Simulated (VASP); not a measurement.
# SrTl2 (P6_3/mmc) in VASP: single point with r2SCAN

Aim: the single point of SrTl2 with r2SCAN.

Program: VASP 6.6.1. These are calculated values, not measurements. Logs are shortened: lines on timing, memory, paths and dates and some standing lists are left out, and cuts for length are marked.

## 1. The cell of the first run

Symmetry: P6_3/mmc, No. 194, hexagonal system. The conventional cell has a = 4.819 Å, b = 4.819 Å, c = 9.030 Å, α = 90.00°, β = 90.00°, γ = 120.00°. Within 4.6 Å of Sr (site symmetry -6m2) lie 12 Tl at 3.32 to 3.88 Å and 2 Sr at 4.52 Å. Tl (site symmetry 3m) has 4 Tl at 2.92 to 3.63 Å and 6 Sr at 3.32 to 3.88 Å within 3.9 Å.

## 2. Single point, r2SCAN (biaxial strain in the a-b plane: -6.0 %, then relaxed in part)

POSCAR

```
SrTl2
1.0
    4.8189231107      0.0000000000      0.0000000000
   -2.4094615554      4.1733098328      0.0000000000
    0.0000000000      0.0000000000      9.0300825673
Sr Tl
2 4
Direct
    0.0000000000      0.0000000000      0.2500000000
    0.0000000000      0.0000000000      0.7500000000
    0.3333333333      0.6666666667      0.4511084588
    0.6666666667      0.3333333333      0.9511084588
    0.3333333333      0.6666666667      0.0488915412
    0.6666666667      0.3333333333      0.5488915412
```

INCAR.step1

```
SYSTEM = SrTl2
  ALGO = Normal
  EDIFF = 1E-4
  ENCUT = 520
  GGA = PE
  ISMEAR = 0
  LASPH = .TRUE.
  LCHARG = .FALSE.
  LREAL = .FALSE.
  LWAVE = .TRUE.
  NBANDS = 45
  NELM = 80
  PREC = Accurate
  SIGMA = 0.1
```

INCAR.step2

```
SYSTEM = SrTl2
  ALGO = Normal
  EDIFF = 1E-6
  ENCUT = 520
  ISIF = 2
  ISMEAR = 0
  ISTART = 1
  LASPH = .TRUE.
  LCHARG = .TRUE.
  LELF = .TRUE.
  LMIXTAU = .TRUE.
  LREAL = .FALSE.
  LVHAR = .TRUE.
  LWAVE = .FALSE.
  METAGGA = R2SCAN
  NBANDS = 45
  NELM = 80
  PREC = Accurate
  SIGMA = 0.1
```

KPOINTS

```
k-points
0
G
  12 12 4
  0 0 0
```

Potentials or basis: VASP PAW PBE potentials, release 64 (Sr_sv, Tl_d).

On the command line:

```sh
cat potpaw_PBE.64/Sr_sv/POTCAR potpaw_PBE.64/Tl_d/POTCAR > POTCAR
cp INCAR.step1 INCAR
mpirun -np 1 vasp_std > vasp.out
cp INCAR.step2 INCAR
mpirun -np 1 vasp_std > vasp.out
```

OUTCAR:

```text
SYSTEM = SrTl2
   EDIFF = 1E-6
   ENCUT = 520
   ISIF = 2
   ISMEAR = 0
   ISTART = 1
   LASPH = .TRUE.
   LREAL = .FALSE.
   METAGGA = R2SCAN
   NELM = 80
   PREC = Accurate

 ion  position               nearest neighbor table
   1  0.000  0.000  0.250-   3 3.32   5 3.32   3 3.32   5 3.32   3 3.32   5 3.32   4 3.88   6 3.88
                             4 3.88   6 3.88   4 3.88   6 3.88   2 4.52   2 4.52
   2  0.000  0.000  0.750-   4 3.32   6 3.32   4 3.32   6 3.32   4 3.32   6 3.32   5 3.88   3 3.88
                             3 3.88   5 3.88   3 3.88   5 3.88   1 4.52   1 4.52
   3  0.333  0.667  0.451-   6 2.92   6 2.92   6 2.92   1 3.32   1 3.32   1 3.32   5 3.63   2 3.88
                             2 3.88   2 3.88
   4  0.667  0.333  0.951-   5 2.92   5 2.92   5 2.92   2 3.32   2 3.32   2 3.32   6 3.63   1 3.88
                             1 3.88   1 3.88
   5  0.333  0.667  0.049-   4 2.92   4 2.92   4 2.92   1 3.32   1 3.32   1 3.32   3 3.63   2 3.88
                             2 3.88   2 3.88
   6  0.667  0.333  0.549-   3 2.92   3 2.92   3 2.92   2 3.32   2 3.32   2 3.32   4 3.63   1 3.88
                             1 3.88   1 3.88

  LATTYP: Found a hexagonal cell.
 ALAT       =     4.8189231107
 C/A-ratio  =     1.8738797777

  Lattice vectors:

 A1 = (   4.8189231107,   0.0000000000,   0.0000000000)
 A2 = (  -2.4094615554,   4.1733098328,   0.0000000000)
 A3 = (   0.0000000000,   0.0000000000,   9.0300825673)

Analysis of symmetry for initial positions (statically):
=====================================================================
 Subroutine PRICEL returns:
 Original cell was already a primitive cell.

 Routine SETGRP: Setting up the symmetry group for a
 hexagonal supercell.

 Subroutine GETGRP returns: Found 24 space group operations
 (whereof 12 operations were pure point group operations)
 out of a pool of 24 trial point group operations.

The static configuration has the point symmetry D_3d.
 The point group associated with its full space group is D_6h.

Analysis of symmetry for dynamics (positions and initial velocities):
=====================================================================
 Subroutine PRICEL returns:
 Original cell was already a primitive cell.

 Routine SETGRP: Setting up the symmetry group for a
 hexagonal supercell.

 Subroutine GETGRP returns: Found 24 space group operations
 (whereof 12 operations were pure point group operations)
 out of a pool of 24 trial point group operations.

The dynamic configuration has the point symmetry D_3d.
 The point group associated with its full space group is D_6h.

 Subroutine INISYM returns: Found 24 space group operations
 (whereof 12 operations are pure point group operations),
 and found     1 'primitive' translations

----------------------------------------------------------------------------------------

                                     Primitive cell

  volume of cell :     181.6027

  direct lattice vectors                    reciprocal lattice vectors
     4.818923111  0.000000000  0.000000000     0.207515243  0.119808981  0.000000000
    -2.409461555  4.173309833  0.000000000     0.000000000  0.239617963  0.000000000
     0.000000000  0.000000000  9.030082567     0.000000000  0.000000000  0.110740959

  length of vectors
     4.818923111  4.818923111  9.030082567     0.239617963  0.239617963  0.110740959

  position of ions in fractional coordinates (direct lattice)
     0.000000000  0.000000000  0.250000000
     0.000000000  0.000000000  0.750000000
     0.333333333  0.666666667  0.451108459
     0.666666667  0.333333333  0.951108459
     0.333333333  0.666666667  0.048891541
     0.666666667  0.333333333  0.548891541

  ion indices of the primitive-cell ions
   primitive index   ion index
                 1           1
                 2           2
                 3           3
                 4           4
                 5           5
                 6           6

----------------------------------------------------------------------------------------

 KPOINTS: k-points

Automatic generation of k-mesh.
 Grid dimensions read from file:
 generate k-points for:   12   12    4

 Generating k-lattice:

  Cartesian coordinates                     Fractional coordinates (reciprocal lattice)
     0.017292937  0.009984082  0.000000000     0.083333333  0.000000000  0.000000000
     0.000000000  0.019968164  0.000000000     0.000000000  0.083333333  0.000000000
     0.000000000  0.000000000  0.027685240     0.000000000  0.000000000  0.250000000

  Length of vectors
     0.019968164  0.019968164  0.027685240

  Shift w.r.t. Gamma in fractional coordinates (k-lattice)
     0.000000000  0.000000000  0.000000000

 Subroutine IBZKPT returns following result:
 ===========================================

 Found     57 irreducible k-points:

 Following reciprocal coordinates:
            Coordinates               Weight
  0.000000  0.000000  0.000000      1.000000
  0.083333  0.000000  0.000000      6.000000
  0.166667 -0.000000  0.000000      6.000000
  0.250000  0.000000  0.000000      6.000000
  0.333333 -0.000000  0.000000      6.000000
  0.416667  0.000000  0.000000      6.000000
[... 16 lines left out ...]
  0.250000  0.000000  0.250000     12.000000
  0.333333 -0.000000  0.250000     12.000000
 [... further k-points ...]
   k-points           NKPTS =     57   k-points in BZ     NKDIM =     57   number of bands    NBANDS=     45
   number of dos      NEDOS =    301   number of ions     NIONS =      6
   total plane-waves  NPLWV =  90720
   dimension x,y,z NGX =    36 NGY =   36 NGZ =   70
   dimension x,y,z NGXF=    72 NGYF=   72 NGZF=  140
   ions per type =               2   4
   NGX,Y,Z   is equivalent  to a cutoff of  12.42, 12.42, 12.89 a.u.
   NGXF,Y,Z  is equivalent  to a cutoff of  24.84, 24.84, 25.77 a.u.
 SYSTEM =  SrTl2
   PREC   = accura    normal or accurate (medium, high low for compatibility)
   ISTART =      1    job   : 0-new  1-cont  2-samecut
   ICHARG =      0    charge: 1-file 2-atom 10-const
   ISPIN  =      1    spin polarized calculation?
   LNONCOLLINEAR =      F non collinear calculations
   LSORBIT =      F    spin-orbit coupling
   LASPH  =      T    aspherical Exc in radial PAW
   ENCUT  =  520.0 eV  38.22 Ry    6.18 a.u.   8.96  8.96 16.79*2*pi/ulx,y,z
   NELM   =     80;   NELMIN=  2; NELMDL=  0     # of ELM steps
   EDIFF  = 0.1E-05   stopping-criterion for ELM
   LREAL  =      F    real-space projection
   EDIFFG = 0.1E-04   stopping-criterion for IOM
   NSW    =      0    number of steps for IOM
   IBRION =     -1    ionic relax: 0-MD 1-quasi-New 2-CG
   NFREE  =      0    steps in history (QN), initial steepest desc. (CG)
   ISIF   =      2    stress and relaxation
   ISYM   =      2    0-nonsym 1-usesym 2-fastsym
   POTIM  = 0.5000    time-step for ionic-motion
   TEBEG  =    0.0;   TEEND  =   0.0 temperature during run
   PSTRESS=    0.0 pullay stress
   NELECT =      72.0000    total number of electrons
   NUPDOWN=      -1.0000    fix difference up-down
   EMIN   =  10.00;   EMAX   =-10.00  energy-range for DOS
   EFERMI =   0.00;   METHOD = LEGACY
   ISMEAR =     0;   SIGMA  =   0.10  broadening in eV -4-tet -1-fermi 0-gaus
   EFERMI_NEDOS =   21; number of points for ismear=-14 and -15
   IALGO  =     38    algorithm
   IMIX   =      4    mixing-type and parameters
     AMIX     =   0.40;   BMIX     =  1.00
     AMIX_MAG =   1.60;   BMIX_MAG =  1.00
  volume/ion in A,a.u.               =      30.27       204.25
  Fermi-wavevector in a.u.,A,eV,Ry     =   1.202666  2.272708 19.679528  1.446404
  Thomas-Fermi vector in A             =   2.338441
   LORBIT       =      0    0 simple, 1 ext, 2 COOP (PROOUT), +10 PAW based schemes
   METAGGA = R2SCAN    functional components
   LHFCALC =     F    Hartree Fock is set to
   AEXX    =    0.0000 exact exchange contribution
   IVDW    =     0    specifies the selected vdW correction
   LEPSILON=     F    determine dielectric tensor
   LRPA    =     F    only Hartree local field effects (RPA)
 non-spin polarized calculation
 Gauss-broadening in eV      SIGMA  =   0.10
  energy-cutoff  :      520.00
  volume of cell :      181.60
 maximum number of plane-waves:      4917
 NGX is ok and might be reduce to    36
   NGX = 17   NGY = 17   NGZ = 33

 number of electron      71.9999979 magnetization

 Free energy of the ion-electron system (eV)
  ---------------------------------------------------
  ext. energy  EPLUGINS =         0.00000000
  ---------------------------------------------------
  free energy    TOTEN  =      -245.20828859 eV

  energy without entropy =     -245.19509362  energy(sigma->0) =     -245.20169110

 E-fermi :   5.4341     XC(G=0): -10.2833

 val. band max:        5.4119844821   @ k =   0.1667  -0.0000   0.2500
 cond. band min:       5.4385031413   @ k =   0.3333   0.0833   0.2500
 fundamental gap:      0.0265186592
 Fermi energy:         5.4341267133

 k-point     1 :       0.0000    0.0000    0.0000
  band No.  band energies     occupation
      1     -31.9607      2.00000
      2     -31.9582      2.00000
      3     -13.4608      2.00000
      4     -13.3750      2.00000
      5     -13.3750      2.00000
      6     -13.3729      2.00000
[... 37 lines left out ...]
     44       8.8196      0.00000
     45       9.8359      0.00000

 k-point     2 :       0.0833    0.0000    0.0000
  band No.  band energies     occupation
      1     -31.9606      2.00000
      2     -31.9580      2.00000
      3     -13.4592      2.00000
      4     -13.3796      2.00000
      5     -13.3758      2.00000
      6     -13.3728      2.00000
[... 37 lines left out ...]
     44       8.4582      0.00000
     45       9.8295      0.00000

 k-point     3 :       0.1667   -0.0000    0.0000
  band No.  band energies     occupation
      1     -31.9602      2.00000
      2     -31.9577      2.00000
      3     -13.4549      2.00000
      4     -13.3917      2.00000
      5     -13.3810      2.00000
      6     -13.3778      2.00000
[... 997 lines left out ...]
     44       9.2725      0.00000
     45       9.7855      0.00000

 k-point    24 :       0.3333   -0.0000    0.2500
  band No.  band energies     occupation
      1     -31.9588      2.00000
      2     -31.9571      2.00000
      3     -13.4334      2.00000
      4     -13.4215      2.00000
      5     -13.4091      2.00000
      6     -13.3828      2.00000
[... 37 lines left out ...]
     44       9.8371      0.00000
     45      10.0488      0.00000

 [... further k-points ...]

------------------------ aborting loop because EDIFF is reached ----------------------------------------

  FORCE on cell =-STRESS in cart. coord.  units (eV):
  Direction    XX          YY          ZZ          XY          YZ          ZX
  --------------------------------------------------------------------------------------
  -------------------------------------------------------------------------------------
  Total        5.9736665      5.9736665      0.0481680     -0.0000000      0.0000000      0.0000000
  in kB       52.7022560     52.7022560      0.4249590     -0.0000000      0.0000000      0.0000000
  external PRESSURE =      35.2764903 kB  Pullay stress =       0.0000000 kB

 VOLUME and BASIS-vectors are now :
 -----------------------------------------------------------------------------
  energy-cutoff  :      520.00
  volume of cell :      181.60
      direct lattice vectors                 reciprocal lattice vectors
     4.818923111  0.000000000  0.000000000     0.207515243  0.119808981  0.000000000
    -2.409461555  4.173309833  0.000000000     0.000000000  0.239617963  0.000000000
     0.000000000  0.000000000  9.030082567     0.000000000  0.000000000  0.110740959

 POSITION                                       TOTAL-FORCE (eV/Angst)
 -----------------------------------------------------------------------------------
      0.00000      0.00000      2.25752         0.000000     -0.000000      0.000000
      0.00000      0.00000      6.77256        -0.000000     -0.000000     -0.000000
     -0.00000      2.78221      4.07355         0.000000     -0.000000      0.001666
      2.40946      1.39110      8.58859         0.000000      0.000000      0.001666
     -0.00000      2.78221      0.44149        -0.000000      0.000000     -0.001666
      2.40946      1.39110      4.95654        -0.000000      0.000000     -0.001666
 -----------------------------------------------------------------------------------
    total drift:                                0.000000      0.000000      0.000000

  FREE ENERGIE OF THE ION-ELECTRON SYSTEM (eV)
  ---------------------------------------------------
  free  energy   TOTEN  =      -245.2082885893 eV

  energy  without entropy=     -245.1950936201  energy(sigma->0) =     -245.20169110
```

Run time: 12 min. Hardware: 1 thread of Intel Xeon 6975P-C (Granite Rapids), shared host; peak memory 0.57 GiB.

What came out:

| Item | Value |
| --- | --- |
| Free energy | -245.2083 eV |
| Pressure | 3.5 GPa |
| Band gap on the k mesh | zero (bands 36 and 37 overlap by 0.96 eV) |

Caveat: the cell differs from its parent crystal (biaxial strain in the a-b plane: -6.0 %, then relaxed in part); the cell stands under pressure; the PAW data sets were made with another functional, which shifts forces and pressure a little; spin-orbit coupling is left out, which moves the levels of the heavy elements.
